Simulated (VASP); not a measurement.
# GaPt3 (Pm-3m) in VASP: notebook

The runs below take GaPt3 through single point, with PBEsol+D3(BJ), PBEsol.

Program: VASP 6.6.1. These are calculated values, not measurements. Logs are shortened: lines on timing, memory, paths and dates and some standing lists are left out, and cuts for length are marked.

### Step 1. The cell of the first run

Symmetry: Pm-3m, No. 221, cubic system. Conventional cell: a = 3.910 Å, b = 3.910 Å, c = 3.910 Å, α = 90.00°, β = 90.00°, γ = 90.00°. Ga (site symmetry m-3m) has 12 Pt at 2.76 Å within 3.6 Å. Pt (site symmetry 4/mmm) has 4 Ga at 2.76 Å and 8 Pt at 2.76 Å within 3.6 Å.

### Step 2. Single point, PBEsol+D3(BJ)

File INCAR:

```
PREC = Accurate
ENCUT = 520
EDIFF = 1E-7
ISMEAR = -1
SIGMA = 0.1
LREAL = False
LASPH = True
NELM = 100
ALGO = Normal
ISIF = 2
LWAVE = False
LCHARG = False
GGA = PS
IVDW = 12
NBANDS = 30
```

File KPOINTS:

```
regular mesh
0
Gamma
  6 6 6
```

File POSCAR:

```
GaPt3
1.0
    3.9098780000      0.0000000000      0.0000000000
    0.0000000000      3.9098780000      0.0000000000
    0.0000000000      0.0000000000      3.9098780000
Ga Pt
1 3
Direct
    0.0000000000      0.0000000000      0.0000000000
    0.0000000000      0.5000000000      0.5000000000
    0.5000000000      0.5000000000      0.0000000000
    0.5000000000      0.0000000000      0.5000000000
```

Potentials or basis: VASP PAW PBE potentials, release 64 (Ga_d, Pt).

Launch:

```
> cat potpaw_PBE.64/Ga_d/POTCAR potpaw_PBE.64/Pt/POTCAR > POTCAR
> mpirun -np 1 vasp_std > vasp.out
```

OUTCAR:

```text
PREC = Accurate
   ENCUT = 520
   EDIFF = 1E-7
   ISMEAR = -1
   LREAL = False
   LASPH = True
   NELM = 100
   ISIF = 2
   GGA = PS
   IVDW = 12
 IVDW          = 12

 ion  position               nearest neighbor table
   1  0.000  0.000  0.000-   2 2.76   3 2.76   4 2.76   2 2.76   4 2.76   2 2.76   3 2.76   2 2.76
                             3 2.76   4 2.76   4 2.76   3 2.76
   2  0.000  0.500  0.500-   1 2.76   3 2.76   4 2.76   1 2.76   3 2.76   1 2.76   4 2.76   1 2.76
                             3 2.76   4 2.76   3 2.76   4 2.76
   3  0.500  0.500  0.000-   1 2.76   2 2.76   4 2.76   2 2.76   4 2.76   1 2.76   4 2.76   4 2.76
                             1 2.76   2 2.76   2 2.76   1 2.76
   4  0.500  0.000  0.500-   1 2.76   2 2.76   3 2.76   1 2.76   3 2.76   2 2.76   3 2.76   3 2.76
                             1 2.76   2 2.76   1 2.76   2 2.76

  LATTYP: Found a simple cubic cell.
 ALAT       =     3.9098780000

  Lattice vectors:

 A1 = (   3.9098780000,   0.0000000000,   0.0000000000)
 A2 = (   0.0000000000,   3.9098780000,   0.0000000000)
 A3 = (   0.0000000000,   0.0000000000,   3.9098780000)

Analysis of symmetry for initial positions (statically):
=====================================================================
 Subroutine PRICEL returns:
 Original cell was already a primitive cell.

 Routine SETGRP: Setting up the symmetry group for a
 simple cubic supercell.

 Subroutine GETGRP returns: Found 48 space group operations
 (whereof 48 operations were pure point group operations)
 out of a pool of 48 trial point group operations.

The static configuration has the point symmetry O_h .

Analysis of symmetry for dynamics (positions and initial velocities):
=====================================================================
 Subroutine PRICEL returns:
 Original cell was already a primitive cell.

 Routine SETGRP: Setting up the symmetry group for a
 simple cubic supercell.

 Subroutine GETGRP returns: Found 48 space group operations
 (whereof 48 operations were pure point group operations)
 out of a pool of 48 trial point group operations.

The dynamic configuration has the point symmetry O_h .

 Subroutine INISYM returns: Found 48 space group operations
 (whereof 48 operations are pure point group operations),
 and found     1 'primitive' translations

----------------------------------------------------------------------------------------

                                     Primitive cell

  volume of cell :      59.7709

  direct lattice vectors                    reciprocal lattice vectors
     3.909878000  0.000000000  0.000000000     0.255762456  0.000000000  0.000000000
     0.000000000  3.909878000  0.000000000     0.000000000  0.255762456  0.000000000
     0.000000000  0.000000000  3.909878000     0.000000000  0.000000000  0.255762456

  length of vectors
     3.909878000  3.909878000  3.909878000     0.255762456  0.255762456  0.255762456

  position of ions in fractional coordinates (direct lattice)
     0.000000000  0.000000000  0.000000000
     0.000000000  0.500000000  0.500000000
     0.500000000  0.500000000  0.000000000
     0.500000000  0.000000000  0.500000000

  ion indices of the primitive-cell ions
   primitive index   ion index
                 1           1
                 2           2
                 3           3
                 4           4

----------------------------------------------------------------------------------------

 KPOINTS: regular mesh

Automatic generation of k-mesh.
 Grid dimensions read from file:
 generate k-points for:    6    6    6

 Generating k-lattice:

  Cartesian coordinates                     Fractional coordinates (reciprocal lattice)
     0.042627076  0.000000000  0.000000000     0.166666667  0.000000000  0.000000000
     0.000000000  0.042627076  0.000000000     0.000000000  0.166666667  0.000000000
     0.000000000  0.000000000  0.042627076     0.000000000  0.000000000  0.166666667

  Length of vectors
     0.042627076  0.042627076  0.042627076

  Shift w.r.t. Gamma in fractional coordinates (k-lattice)
     0.000000000  0.000000000  0.000000000

 Subroutine IBZKPT returns following result:
 ===========================================

 Found     20 irreducible k-points:

 Following reciprocal coordinates:
            Coordinates               Weight
  0.000000  0.000000  0.000000      1.000000
  0.166667  0.000000  0.000000      6.000000
  0.333333  0.000000  0.000000      6.000000
  0.500000  0.000000  0.000000      3.000000
  0.166667  0.166667  0.000000     12.000000
  0.333333  0.166667  0.000000     24.000000
[... 12 lines left out ...]
  0.500000  0.500000  0.333333      6.000000
  0.500000  0.500000  0.500000      1.000000
   k-points           NKPTS =     20   k-points in BZ     NKDIM =     20   number of bands    NBANDS=     30
   number of dos      NEDOS =    301   number of ions     NIONS =      4
   total plane-waves  NPLWV =  27000
   dimension x,y,z NGX =    30 NGY =   30 NGZ =   30
   dimension x,y,z NGXF=    60 NGYF=   60 NGZF=   60
   ions per type =               1   3
   NGX,Y,Z   is equivalent  to a cutoff of  12.76, 12.76, 12.76 a.u.
   NGXF,Y,Z  is equivalent  to a cutoff of  25.51, 25.51, 25.51 a.u.
 SYSTEM =  unknown system
   PREC   = accura    normal or accurate (medium, high low for compatibility)
   ISTART =      0    job   : 0-new  1-cont  2-samecut
   ICHARG =      2    charge: 1-file 2-atom 10-const
   ISPIN  =      1    spin polarized calculation?
   LNONCOLLINEAR =      F non collinear calculations
   LSORBIT =      F    spin-orbit coupling
   LASPH  =      T    aspherical Exc in radial PAW
   ENCUT  =  520.0 eV  38.22 Ry    6.18 a.u.   7.27  7.27  7.27*2*pi/ulx,y,z
   NELM   =    100;   NELMIN=  2; NELMDL= -5     # of ELM steps
   EDIFF  = 0.1E-06   stopping-criterion for ELM
   LREAL  =      F    real-space projection
   EDIFFG = 0.1E-05   stopping-criterion for IOM
   NSW    =      0    number of steps for IOM
   IBRION =     -1    ionic relax: 0-MD 1-quasi-New 2-CG
   NFREE  =      0    steps in history (QN), initial steepest desc. (CG)
   ISIF   =      2    stress and relaxation
   ISYM   =      2    0-nonsym 1-usesym 2-fastsym
   POTIM  = 0.5000    time-step for ionic-motion
   TEBEG  =    0.0;   TEEND  =   0.0 temperature during run
   PSTRESS=    0.0 pullay stress
   NELECT =      43.0000    total number of electrons
   NUPDOWN=      -1.0000    fix difference up-down
   EMIN   =  10.00;   EMAX   =-10.00  energy-range for DOS
   EFERMI =   0.00;   METHOD = LEGACY
   ISMEAR =    -1;   SIGMA  =   0.10  broadening in eV -4-tet -1-fermi 0-gaus
   EFERMI_NEDOS =   21; number of points for ismear=-14 and -15
   IALGO  =     38    algorithm
   IMIX   =      4    mixing-type and parameters
     AMIX     =   0.40;   BMIX     =  1.00
     AMIX_MAG =   1.60;   BMIX_MAG =  1.00
  volume/ion in A,a.u.               =      14.94       100.84
  Fermi-wavevector in a.u.,A,eV,Ry     =   1.466902  2.772043 29.277038  2.151802
  Thomas-Fermi vector in A             =   2.582584
   LORBIT       =      0    0 simple, 1 ext, 2 COOP (PROOUT), +10 PAW based schemes
   GGA     = PS    functional components
   LHFCALC =     F    Hartree Fock is set to
   AEXX    =    0.0000 exact exchange contribution
   IVDW    =    12    specifies the selected vdW correction
   LEPSILON=     F    determine dielectric tensor
   LRPA    =     F    only Hartree local field effects (RPA)
 non-spin polarized calculation
  energy-cutoff  :      520.00
  volume of cell :       59.77
 maximum number of plane-waves:      1640
 NGX is ok and might be reduce to    30
   NGX = 15   NGY = 15   NGZ = 15

 number of electron      42.9999992 magnetization

 Free energy of the ion-electron system (eV)
  ---------------------------------------------------
  ext. energy  EPLUGINS =         0.00000000
  ---------------------------------------------------
  free energy    TOTEN  =       -26.07944055 eV

  energy without entropy =      -25.98955576  energy(sigma->0) =      -26.03449815

 E-fermi :  10.1898     XC(G=0): -13.3616

 val. band max:       10.0808127113   @ k =   0.5000   0.1667   0.1667
 cond. band min:      10.2046938950   @ k =   0.5000   0.1667   0.0000
 fundamental gap:      0.1238811837
 Fermi energy:        10.1897551679

 k-point     1 :       0.0000    0.0000    0.0000
  band No.  band energies     occupation
      1      -4.5252      2.00000
      2      -4.5252      2.00000
      3      -4.5049      2.00000
      4      -4.5049      2.00000
      5      -4.5049      2.00000
      6      -0.8327      2.00000
[... 22 lines left out ...]
     29      18.9570      0.00000
     30      18.9570      0.00000

 k-point     2 :       0.1667    0.0000    0.0000
  band No.  band energies     occupation
      1      -4.5180      2.00000
      2      -4.5109      2.00000
      3      -4.5031      2.00000
      4      -4.4981      2.00000
      5      -4.4981      2.00000
      6      -0.4952      2.00000
[... 22 lines left out ...]
     29      19.1114      0.00000
     30      20.4938      0.00000

 k-point     3 :       0.3333    0.0000    0.0000
  band No.  band energies     occupation
      1      -4.5039      2.00000
      2      -4.4994      2.00000
      3      -4.4843      2.00000
      4      -4.4843      2.00000
      5      -4.4823      2.00000
      6       0.4687      2.00000
[... 22 lines left out ...]
     29      19.3261      0.00000
     30      19.3714      0.00000

 k-point     4 :       0.5000    0.0000    0.0000
  band No.  band energies     occupation
      1      -4.4976      2.00000
      2      -4.4969      2.00000
      3      -4.4774      2.00000
      4      -4.4774      2.00000
      5      -4.4681      2.00000
      6       1.6497      2.00000
[... 484 lines left out ...]
     29      22.5099      0.00000
     30      22.8376      0.00000

 k-point    19 :       0.5000    0.5000    0.3333
  band No.  band energies     occupation
      1      -4.5244      2.00000
      2      -4.5149      2.00000
      3      -4.5149      2.00000
      4      -4.4538      2.00000
      5      -4.4430      2.00000
      6       1.8877      2.00000
[... 22 lines left out ...]
     29      22.8762      0.00000
     30      24.7253      0.00000

 k-point    20 :       0.5000    0.5000    0.5000
  band No.  band energies     occupation
      1      -4.5270      2.00000
      2      -4.5270      2.00000
      3      -4.5270      2.00000
      4      -4.4460      2.00000
      5      -4.4460      2.00000
      6       1.7000      2.00000
[... 22 lines left out ...]
     29      24.3973      0.00000
     30      24.3973      0.00000

------------------------ aborting loop because EDIFF is reached ----------------------------------------

 Edisp (eV)   -2.59375

 E8    (eV) :    -1.7783

  FORCE on cell =-STRESS in cart. coord.  units (eV):
  Direction    XX          YY          ZZ          XY          YZ          ZX
  --------------------------------------------------------------------------------------
  -------------------------------------------------------------------------------------
  Total      -3.92497    -3.92497    -3.92497     0.00000     0.00000    -0.00000
  in kB    -105.21005  -105.21005  -105.21005     0.00000     0.00000    -0.00000
  external pressure =     -105.21 kB  Pullay stress =        0.00 kB

 VOLUME and BASIS-vectors are now :
 -----------------------------------------------------------------------------
  energy-cutoff  :      520.00
  volume of cell :       59.77
      direct lattice vectors                 reciprocal lattice vectors
     3.909878000  0.000000000  0.000000000     0.255762456  0.000000000  0.000000000
     0.000000000  3.909878000  0.000000000     0.000000000  0.255762456  0.000000000
     0.000000000  0.000000000  3.909878000     0.000000000  0.000000000  0.255762456

 POSITION                                       TOTAL-FORCE (eV/Angst)
 -----------------------------------------------------------------------------------
      0.00000      0.00000      0.00000         0.000000      0.000000      0.000000
      0.00000      1.95494      1.95494         0.000000      0.000000      0.000000
      1.95494      1.95494      0.00000         0.000000      0.000000      0.000000
      1.95494      0.00000      1.95494         0.000000      0.000000      0.000000
 -----------------------------------------------------------------------------------
    total drift:                                0.000000      0.000000     -0.000000

  FREE ENERGIE OF THE ION-ELECTRON SYSTEM (eV)
  ---------------------------------------------------
  free  energy   TOTEN  =       -28.6731867724 eV

  energy  without entropy=      -28.5833019869  energy(sigma->0) =      -28.62824438
```

It took 21 s on 1 thread of Intel Xeon 6975P-C (Granite Rapids), shared host; peak memory 0.19 GiB.

What came out:

```yaml
Free_energy: -28.6732 eV
Pressure: -10.5 GPa
Dispersion_energy_per_atom: -0.648 eV
```

Levels at points of the mesh, in eV from the Fermi level:
```csv
k point,band 18,band 19,band 20,band 21,band 22,band 23,band 24,band 25
"(0.00, 0.00, 0.00)",0.03,0.03,0.03,0.15,0.63,0.63,0.63,4.16
"(0.50, 0.00, 0.00)",-2.11,-2.11,-1.87,-0.70,0.63,2.97,5.37,5.37
"(0.50, 0.50, 0.00)",-2.48,-2.07,-1.65,-1.49,-0.83,1.65,1.65,6.18
"(0.50, 0.50, 0.50)",-2.24,-1.58,-1.58,-0.42,0.18,0.18,0.18,2.08
```

Caveat: the PAW data sets were made with another functional, which shifts forces and pressure a little; spin-orbit coupling is left out, which moves the levels of the heavy elements; pairwise dispersion overbinds metals, which lowers pressure and volume.

### Step 3. Single point, PBEsol

File INCAR:

```
  PREC = Accurate
  ENCUT = 520
  EDIFF = 1E-6
  ISMEAR = -1
  SIGMA = 0.1
  LREAL = False
  LASPH = True
  NELM = 80
  ALGO = Normal
  ISIF = 2
  LWAVE = False
  LCHARG = True
  GGA = PS
  LELF = True
  LVHAR = True
  NBANDS = 30
```

File KPOINTS:

```
Automatic mesh
0
Gamma
  6 6 6
```

POSCAR is that of step 2.

Potentials or basis: VASP PAW PBE potentials, release 64 (Ga_d, Pt).

Launch:

```
> cat potpaw_PBE.64/Ga_d/POTCAR potpaw_PBE.64/Pt/POTCAR > POTCAR
> mpirun -np 1 vasp_std > vasp.out
```

Run time: 22 s. Hardware: 1 thread of Intel Xeon 6975P-C (Granite Rapids), shared host; peak memory 0.18 GiB.

Results (log left out):

```yaml
Free_energy: -26.0794 eV
Pressure: -3.5 GPa
```

Levels at points of the mesh, in eV from the Fermi level:
| k point | band 19 | band 20 | band 21 | band 22 | band 23 | band 24 |
| --- | --- | --- | --- | --- | --- | --- |
| (0.00, 0.00, 0.00) | 0.03 | 0.03 | 0.15 | 0.63 | 0.63 | 0.63 |
| (0.50, 0.00, 0.00) | -2.11 | -1.87 | -0.70 | 0.63 | 2.97 | 5.37 |
| (0.50, 0.50, 0.00) | -2.07 | -1.65 | -1.49 | -0.83 | 1.65 | 1.65 |
| (0.50, 0.50, 0.50) | -1.58 | -1.58 | -0.42 | 0.18 | 0.18 | 0.18 |

Caveat: the PAW data sets were made with another functional, which shifts forces and pressure a little; spin-orbit coupling is left out, which moves the levels of the heavy elements.

### Step 4. Single point, PBEsol

File INCAR:

```
SYSTEM = GaPt3
PREC = Accurate
ENCUT = 520
EDIFF = 1E-6
ISMEAR = -1
SIGMA = 0.1
LREAL = .FALSE.
LASPH = .TRUE.
NELM = 60
ALGO = Normal
ISIF = 2
LWAVE = .FALSE.
LCHARG = .FALSE.
GGA = PS
NBANDS = 30
```

File KPOINTS:

```
regular mesh
0
G
  6 6 6
  0 0 0
```

POSCAR is that of step 3.

Launch:

```
> cat potpaw_PBE.64/Ga_d/POTCAR potpaw_PBE.64/Pt/POTCAR > POTCAR
> mpirun -np 1 vasp_std > vasp.out
```

It took 22 s on 1 thread of Intel Xeon 6975P-C (Granite Rapids), shared host; peak memory 0.18 GiB.

It converged, with:

- Free energy: -26.0794 eV
- Pressure: -3.5 GPa

Levels at points of the mesh, in eV from the Fermi level:
```csv
k point,band 19,band 20,band 21,band 22,band 23,band 24
"(0.00, 0.00, 0.00)",0.03,0.03,0.15,0.63,0.63,0.63
"(0.50, 0.00, 0.00)",-2.11,-1.87,-0.70,0.63,2.97,5.37
"(0.50, 0.50, 0.00)",-2.07,-1.65,-1.49,-0.83,1.65,1.65
"(0.50, 0.50, 0.50)",-1.58,-1.58,-0.42,0.18,0.18,0.18
```

Caveat: the PAW data sets were made with another functional, which shifts forces and pressure a little; spin-orbit coupling is left out, which moves the levels of the heavy elements.
